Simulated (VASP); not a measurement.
# InPt (R-3m) in VASP: further runs

Runs on InPt. Level: PBE. Tasks: single point.

All numbers are computed with VASP 6.6.1; they aren't measurements. Logs are shortened: lines on timing, memory, paths and dates and some standing lists are left out, and cuts for length are marked.

## 1. The structure

The structure is trigonal, space group R-3m (No. 166). The conventional cell has a = 3.165 Å, b = 3.165 Å, c = 12.986 Å, α = 90.00°, β = 90.00°, γ = 120.00°. Around In (site symmetry -3m) lie 6 Pt at 2.83 Å and 6 In at 3.16 Å. Pt (site symmetry -3m) has 6 In at 2.83 Å and 6 Pt at 3.16 Å as nearest neighbours.

The cell comes from a database or a generator and needn't be the stable form of this composition.

## 2. Single point, PBE

Contents of INCAR:

```
SYSTEM = InPt
ALGO = Fast
EDIFF = 1E-6
ENCUT = 520
GGA = PE
ISIF = 2
ISMEAR = 0
LASPH = .TRUE.
LCHARG = .FALSE.
LREAL = .FALSE.
LWAVE = .FALSE.
NBANDS = 18
NELM = 100
PREC = Accurate
SIGMA = 0.1
```

Contents of KPOINTS:

```
k-points
0
G
  6 6 6
  0 0 0
```

Contents of POSCAR:

```
InPt
1.0
    1.5824430615      0.9136239275      4.3286344515
   -1.5824430615      0.9136239275      4.3286344515
    0.0000000000     -1.8272478551      4.3286344515
In Pt
1 1
Direct
    0.5000000000      0.5000000000      0.5000000000
    0.0000000000      0.0000000000      0.0000000000
```

Potentials or basis: VASP PAW PBE potentials, release 64 (In_d, Pt).

The run is started by

```bash
> cat potpaw_PBE.64/In_d/POTCAR potpaw_PBE.64/Pt/POTCAR > POTCAR
> mpirun -np 1 vasp_std > vasp.out
```

OUTCAR:

```text
SYSTEM = InPt
   EDIFF = 1E-6
   ENCUT = 520
   GGA = PE
   ISIF = 2
   ISMEAR = 0
   LASPH = .TRUE.
   LREAL = .FALSE.
   NELM = 100
   PREC = Accurate

 ion  position               nearest neighbor table
   1  0.500  0.500  0.500-   2 2.83   2 2.83   2 2.83   2 2.83   2 2.83   2 2.83
   2  0.000  0.000  0.000-   1 2.83   1 2.83   1 2.83   1 2.83   1 2.83   1 2.83

  LATTYP: Found a trigonal (rhomboedric) cell.
 ALAT       =     4.6985009246
 COS(alpha) =     0.7731349751

  Lattice vectors:

 A1 = (   1.5824430615,   0.9136239275,   4.3286344515)
 A2 = (  -1.5824430615,   0.9136239275,   4.3286344515)
 A3 = (   0.0000000000,  -1.8272478551,   4.3286344515)

Analysis of symmetry for initial positions (statically):
=====================================================================
 Subroutine PRICEL returns:
 Original cell was already a primitive cell.

 Routine SETGRP: Setting up the symmetry group for a
 trigonal (rhombohedral) supercell.

 Subroutine GETGRP returns: Found 12 space group operations
 (whereof 12 operations were pure point group operations)
 out of a pool of 12 trial point group operations.

The static configuration has the point symmetry D_3d.

Analysis of symmetry for dynamics (positions and initial velocities):
=====================================================================
 Subroutine PRICEL returns:
 Original cell was already a primitive cell.

 Routine SETGRP: Setting up the symmetry group for a
 trigonal (rhombohedral) supercell.

 Subroutine GETGRP returns: Found 12 space group operations
 (whereof 12 operations were pure point group operations)
 out of a pool of 12 trial point group operations.

The dynamic configuration has the point symmetry D_3d.

 Subroutine INISYM returns: Found 12 space group operations
 (whereof 12 operations are pure point group operations),
 and found     1 'primitive' translations

----------------------------------------------------------------------------------------

                                     Primitive cell

  volume of cell :      37.5489

  direct lattice vectors                    reciprocal lattice vectors
     1.582443062  0.913623927  4.328634452     0.315967135  0.182423710  0.077006580
    -1.582443062  0.913623927  4.328634452    -0.315967135  0.182423710  0.077006580
     0.000000000 -1.827247855  4.328634452     0.000000000 -0.364847421  0.077006580

  length of vectors
     4.698500925  4.698500925  4.698500925     0.372885577  0.372885577  0.372885577

  position of ions in fractional coordinates (direct lattice)
     0.500000000  0.500000000  0.500000000
     0.000000000  0.000000000  0.000000000

  ion indices of the primitive-cell ions
   primitive index   ion index
                 1           1
                 2           2

----------------------------------------------------------------------------------------

 KPOINTS: k-points

Automatic generation of k-mesh.
 Grid dimensions read from file:
 generate k-points for:    6    6    6

 Generating k-lattice:

  Cartesian coordinates                     Fractional coordinates (reciprocal lattice)
     0.052661189  0.030403952  0.012834430     0.166666667 -0.000000000 -0.000000000
    -0.052661189  0.030403952  0.012834430    -0.000000000  0.166666667 -0.000000000
     0.000000000 -0.060807903  0.012834430    -0.000000000 -0.000000000  0.166666667

  Length of vectors
     0.062147596  0.062147596  0.062147596

  Shift w.r.t. Gamma in fractional coordinates (k-lattice)
     0.000000000  0.000000000  0.000000000

 Subroutine IBZKPT returns following result:
 ===========================================

 Found     32 irreducible k-points:

 Following reciprocal coordinates:
            Coordinates               Weight
  0.000000  0.000000  0.000000      1.000000
  0.166667  0.000000  0.000000      6.000000
  0.333333  0.000000  0.000000      6.000000
  0.500000  0.000000  0.000000      3.000000
  0.166667  0.166667  0.000000      6.000000
  0.333333  0.166667  0.000000     12.000000
[... 16 lines left out ...]
  0.500000  0.500000  0.166667      6.000000
 -0.333333  0.500000  0.166667     12.000000
 [... further k-points ...]
   k-points           NKPTS =     32   k-points in BZ     NKDIM =     32   number of bands    NBANDS=     18
   number of dos      NEDOS =    301   number of ions     NIONS =      2
   total plane-waves  NPLWV =  46656
   dimension x,y,z NGX =    36 NGY =   36 NGZ =   36
   dimension x,y,z NGXF=    72 NGYF=   72 NGZF=   72
   ions per type =               1   1
   NGX,Y,Z   is equivalent  to a cutoff of  12.74, 12.74, 12.74 a.u.
   NGXF,Y,Z  is equivalent  to a cutoff of  25.48, 25.48, 25.48 a.u.
 SYSTEM =  InPt
   PREC   = accura    normal or accurate (medium, high low for compatibility)
   ISTART =      0    job   : 0-new  1-cont  2-samecut
   ICHARG =      2    charge: 1-file 2-atom 10-const
   ISPIN  =      1    spin polarized calculation?
   LNONCOLLINEAR =      F non collinear calculations
   LSORBIT =      F    spin-orbit coupling
   LASPH  =      T    aspherical Exc in radial PAW
   ENCUT  =  520.0 eV  38.22 Ry    6.18 a.u.   8.74  8.74  8.74*2*pi/ulx,y,z
   NELM   =    100;   NELMIN=  2; NELMDL= -5     # of ELM steps
   EDIFF  = 0.1E-05   stopping-criterion for ELM
   LREAL  =      F    real-space projection
   EDIFFG = 0.1E-04   stopping-criterion for IOM
   NSW    =      0    number of steps for IOM
   IBRION =     -1    ionic relax: 0-MD 1-quasi-New 2-CG
   NFREE  =      0    steps in history (QN), initial steepest desc. (CG)
   ISIF   =      2    stress and relaxation
   ISYM   =      2    0-nonsym 1-usesym 2-fastsym
   POTIM  = 0.5000    time-step for ionic-motion
   TEBEG  =    0.0;   TEEND  =   0.0 temperature during run
   PSTRESS=    0.0 pullay stress
   NELECT =      23.0000    total number of electrons
   NUPDOWN=      -1.0000    fix difference up-down
   EMIN   =  10.00;   EMAX   =-10.00  energy-range for DOS
   EFERMI =   0.00;   METHOD = LEGACY
   ISMEAR =     0;   SIGMA  =   0.10  broadening in eV -4-tet -1-fermi 0-gaus
   EFERMI_NEDOS =   21; number of points for ismear=-14 and -15
   IALGO  =     68    algorithm
   IMIX   =      4    mixing-type and parameters
     AMIX     =   0.40;   BMIX     =  1.00
     AMIX_MAG =   1.60;   BMIX_MAG =  1.00
  volume/ion in A,a.u.               =      18.77       126.70
  Fermi-wavevector in a.u.,A,eV,Ry     =   1.390331  2.627345 26.300337  1.933020
  Thomas-Fermi vector in A             =   2.514276
   LORBIT       =      0    0 simple, 1 ext, 2 COOP (PROOUT), +10 PAW based schemes
   GGA     = PE    functional components
   LHFCALC =     F    Hartree Fock is set to
   AEXX    =    0.0000 exact exchange contribution
   IVDW    =     0    specifies the selected vdW correction
   LEPSILON=     F    determine dielectric tensor
   LRPA    =     F    only Hartree local field effects (RPA)
 non-spin polarized calculation
 RMM-DIIS sequential band-by-band and
 Gauss-broadening in eV      SIGMA  =   0.10
  energy-cutoff  :      520.00
  volume of cell :       37.55
 maximum number of plane-waves:      1036
   NGX = 17   NGY = 17   NGZ = 17

 number of electron      22.9999999 magnetization

 Free energy of the ion-electron system (eV)
  ---------------------------------------------------
  ext. energy  EPLUGINS =         0.00000000
  ---------------------------------------------------
  free energy    TOTEN  =        -9.11901928 eV

  energy without entropy =       -9.11385155  energy(sigma->0) =       -9.11643542

 E-fermi :   9.9926     XC(G=0): -12.0278

 val. band max:        9.9404334200   @ k =  -0.3333   0.5000   0.1667
 cond. band min:      10.0973440283   @ k =  -0.3333   0.3333   0.1667
 fundamental gap:      0.1569106083
 Fermi energy:         9.9926237348

 k-point     1 :       0.0000    0.0000    0.0000
  band No.  band energies     occupation
      1      -4.9152      2.00000
      2      -4.8910      2.00000
      3      -4.8910      2.00000
      4      -4.5774      2.00000
      5      -4.5774      2.00000
      6      -0.5564      2.00000
[... 10 lines left out ...]
     17      22.6001      0.00000
     18      25.0707      0.00000

 k-point     2 :       0.1667    0.0000    0.0000
  band No.  band energies     occupation
      1      -4.9430      2.00000
      2      -4.8089      2.00000
      3      -4.7811      2.00000
      4      -4.6442      2.00000
      5      -4.5851      2.00000
      6       0.0994      2.00000
[... 10 lines left out ...]
     17      21.7842      0.00000
     18      23.3213      0.00000

 k-point     3 :       0.3333    0.0000    0.0000
  band No.  band energies     occupation
      1      -5.0417      2.00000
      2      -4.7738      2.00000
      3      -4.6134      2.00000
      4      -4.6131      2.00000
      5      -4.5390      2.00000
      6       1.9888      2.00000
[... 10 lines left out ...]
     17      20.0169      0.00000
     18      21.4117      0.00000

 k-point     4 :       0.5000    0.0000    0.0000
  band No.  band energies     occupation
      1      -5.0915      2.00000
      2      -4.8364      2.00000
      3      -4.6167      2.00000
      4      -4.5193      2.00000
      5      -4.4238      2.00000
      6       4.0480      2.00000
[... 375 lines left out ...]
      4      -4.6083      2.00000
      5      -4.4979      2.00000
      6       3.5866      2.00000
[... 10 lines left out ...]
     17      19.2129      0.00000
     18      23.8308      0.00000

 k-point    23 :       0.5000    0.5000    0.1667
  band No.  band energies     occupation
      1      -5.0649      2.00000
      2      -4.8350      2.00000
      3      -4.6339      2.00000
      4      -4.6166      2.00000
      5      -4.5357      2.00000
      6       2.6963      2.00000
[... 10 lines left out ...]
     17      21.0267      0.00000
     18      23.7223      0.00000

 k-point    24 :      -0.3333    0.5000    0.1667
  band No.  band energies     occupation
      1      -4.9984      2.00000
      2      -4.8602      2.00000
      3      -4.6850      2.00000
      4      -4.6126      2.00000
      5      -4.4887      2.00000
      6       3.8377      2.00000
[... 10 lines left out ...]
     17      21.0154      0.00000
     18      23.3100      0.00000

 [... further k-points ...]

------------------------ aborting loop because EDIFF is reached ----------------------------------------

  FORCE on cell =-STRESS in cart. coord.  units (eV):
  Direction    XX          YY          ZZ          XY          YZ          ZX
  --------------------------------------------------------------------------------------
  -------------------------------------------------------------------------------------
  Total        0.1203278      0.1203278     -0.2600066      0.0000000      0.0000000      0.0000000
  in kB        5.1342707      5.1342707    -11.0942312      0.0000000      0.0000000      0.0000000
  external PRESSURE =      -0.2752299 kB  Pullay stress =       0.0000000 kB

 VOLUME and BASIS-vectors are now :
 -----------------------------------------------------------------------------
  energy-cutoff  :      520.00
  volume of cell :       37.55
      direct lattice vectors                 reciprocal lattice vectors
     1.582443062  0.913623927  4.328634452     0.315967135  0.182423710  0.077006580
    -1.582443062  0.913623927  4.328634452    -0.315967135  0.182423710  0.077006580
     0.000000000 -1.827247855  4.328634452     0.000000000 -0.364847421  0.077006580

 POSITION                                       TOTAL-FORCE (eV/Angst)
 -----------------------------------------------------------------------------------
      0.00000     -0.00000      6.49295         0.000000     -0.000000     -0.000000
      0.00000      0.00000      0.00000        -0.000000      0.000000      0.000000
 -----------------------------------------------------------------------------------
    total drift:                                0.000000     -0.000000      0.000000

  FREE ENERGIE OF THE ION-ELECTRON SYSTEM (eV)
  ---------------------------------------------------
  free  energy   TOTEN  =        -9.1190192830 eV

  energy  without entropy=       -9.1138515510  energy(sigma->0) =       -9.11643542
```

It took 57 s on 1 thread of Intel Xeon Platinum 8259CL at 2.50GHz (Skylake/Cascade Lake), shared host; peak memory 0.22 GiB.

Results:

- Free energy: -9.1190 eV
- Pressure: 0.0 GPa
- Band gap on the k mesh: none (metal or under the smearing width)

Caveat: the k mesh is coarse (spacing up to 0.39 Å⁻¹), so the values aren't converged. Spin-orbit coupling is left out, which matters for the levels of Pt.

## 3. Single point, PBE

Contents of INCAR:

```
PREC = Accurate ; ENCUT = 520
EDIFF = 1E-6 ; ISMEAR = 0
SIGMA = 0.1 ; LREAL = False
LASPH = True ; NELM = 100
ALGO = Fast ; ISIF = 2
LWAVE = False ; LCHARG = False
GGA = PE ; NBANDS = 18
ISYM = 0
```

Contents of KPOINTS:

```
regular mesh
0
Gamma
  7 1 5
```

POSCAR is that of step 2.

Potentials or basis: VASP PAW PBE potentials, release 64 (In_d, Pt).

The run is started by

```bash
> cat potpaw_PBE.64/In_d/POTCAR potpaw_PBE.64/Pt/POTCAR > POTCAR
> mpirun -np 1 vasp_std > vasp.out
```

OUTCAR:

```text
PREC = Accurate
   ENCUT = 520
   EDIFF = 1E-6
   ISMEAR = 0
   LREAL = False
   LASPH = True
   NELM = 100
   ISIF = 2
   GGA = PE
   ISYM = 0

 ion  position               nearest neighbor table
   1  0.500  0.500  0.500-   2 2.83   2 2.83   2 2.83   2 2.83   2 2.83   2 2.83
   2  0.000  0.000  0.000-   1 2.83   1 2.83   1 2.83   1 2.83   1 2.83   1 2.83

IMPORTANT INFORMATION: All symmetrisations will be switched off!
NOSYMM: (Re-)initialisation of all symmetry stuff for point group C_1.

----------------------------------------------------------------------------------------

                                     Primitive cell

  volume of cell :      37.5489

  direct lattice vectors                    reciprocal lattice vectors
     1.582443062  0.913623927  4.328634452     0.315967135  0.182423710  0.077006580
    -1.582443062  0.913623927  4.328634452    -0.315967135  0.182423710  0.077006580
     0.000000000 -1.827247855  4.328634452     0.000000000 -0.364847421  0.077006580

  length of vectors
     4.698500925  4.698500925  4.698500925     0.372885577  0.372885577  0.372885577

  position of ions in fractional coordinates (direct lattice)
     0.500000000  0.500000000  0.500000000
     0.000000000  0.000000000  0.000000000

[... 141 lines left out ...]
 E-fermi :  10.3471     XC(G=0): -12.0210

 val. band max:       10.2737201186   @ k =  -0.1429  -0.0000   0.4000
 cond. band min:      10.3919567492   @ k =   0.0000   0.0000   0.2000
 fundamental gap:      0.1182366306
 Fermi energy:        10.3470891328

 k-point     1 :       0.0000    0.0000    0.0000
  band No.  band energies     occupation
      1      -4.9865      2.00000
      2      -4.9267      2.00000
      3      -4.8850      2.00000
      4      -4.6460      2.00000
      5      -4.5569      2.00000
      6      -0.5784      2.00000
[... 355 lines left out ...]
      5      -4.5264      2.00000
      6       4.2195      2.00000
[... 10 lines left out ...]
     17      18.4602      0.00000
     18      22.1179      0.00000

------------------------ aborting loop because EDIFF is reached ----------------------------------------

  FORCE on cell =-STRESS in cart. coord.  units (eV):
  Direction    XX          YY          ZZ          XY          YZ          ZX
  --------------------------------------------------------------------------------------
  -------------------------------------------------------------------------------------
  Total        0.6954039      1.7393456     -0.8052638      0.4007440      0.2323930     -0.5184933
  in kB       29.6722158     74.2162043    -34.3598317     17.0993627      9.9159867    -22.1236127
  external PRESSURE =      23.1761961 kB  Pullay stress =       0.0000000 kB

 VOLUME and BASIS-vectors are now :
 -----------------------------------------------------------------------------
  energy-cutoff  :      520.00
  volume of cell :       37.55
      direct lattice vectors                 reciprocal lattice vectors
     1.582443062  0.913623927  4.328634452     0.315967135  0.182423710  0.077006580
    -1.582443062  0.913623927  4.328634452    -0.315967135  0.182423710  0.077006580
     0.000000000 -1.827247855  4.328634452     0.000000000 -0.364847421  0.077006580

 POSITION                                       TOTAL-FORCE (eV/Angst)
 -----------------------------------------------------------------------------------
      0.00000     -0.00000      6.49295         0.000005      0.000001     -0.000002
      0.00000      0.00000      0.00000        -0.000005     -0.000001      0.000002
 -----------------------------------------------------------------------------------
    total drift:                               -0.000034      0.000017     -0.000009

  FREE ENERGIE OF THE ION-ELECTRON SYSTEM (eV)
  ---------------------------------------------------
  free  energy   TOTEN  =        -8.3040744016 eV

  energy  without entropy=       -8.2966992967  energy(sigma->0) =       -8.30038685
```

Wall time 31 s (1 thread of Intel Xeon Platinum 8259CL at 2.50GHz (Skylake/Cascade Lake), shared host); peak memory 0.21 GiB.

What came out:

```
Free energy            : -8.3041 eV
Pressure               : 2.3 GPa
Band gap on the k mesh : none (metal or under the smearing width)
```

Stress tensor (GPa, compression positive):
```
 2.97  1.71 -2.21
 1.71  7.42  0.99
-2.21  0.99 -3.44
```

Caveat: the k mesh is coarse (spacing up to 2.34 Å⁻¹), so the values aren't converged. The run has no spin-orbit coupling, so splittings on Pt are missing.
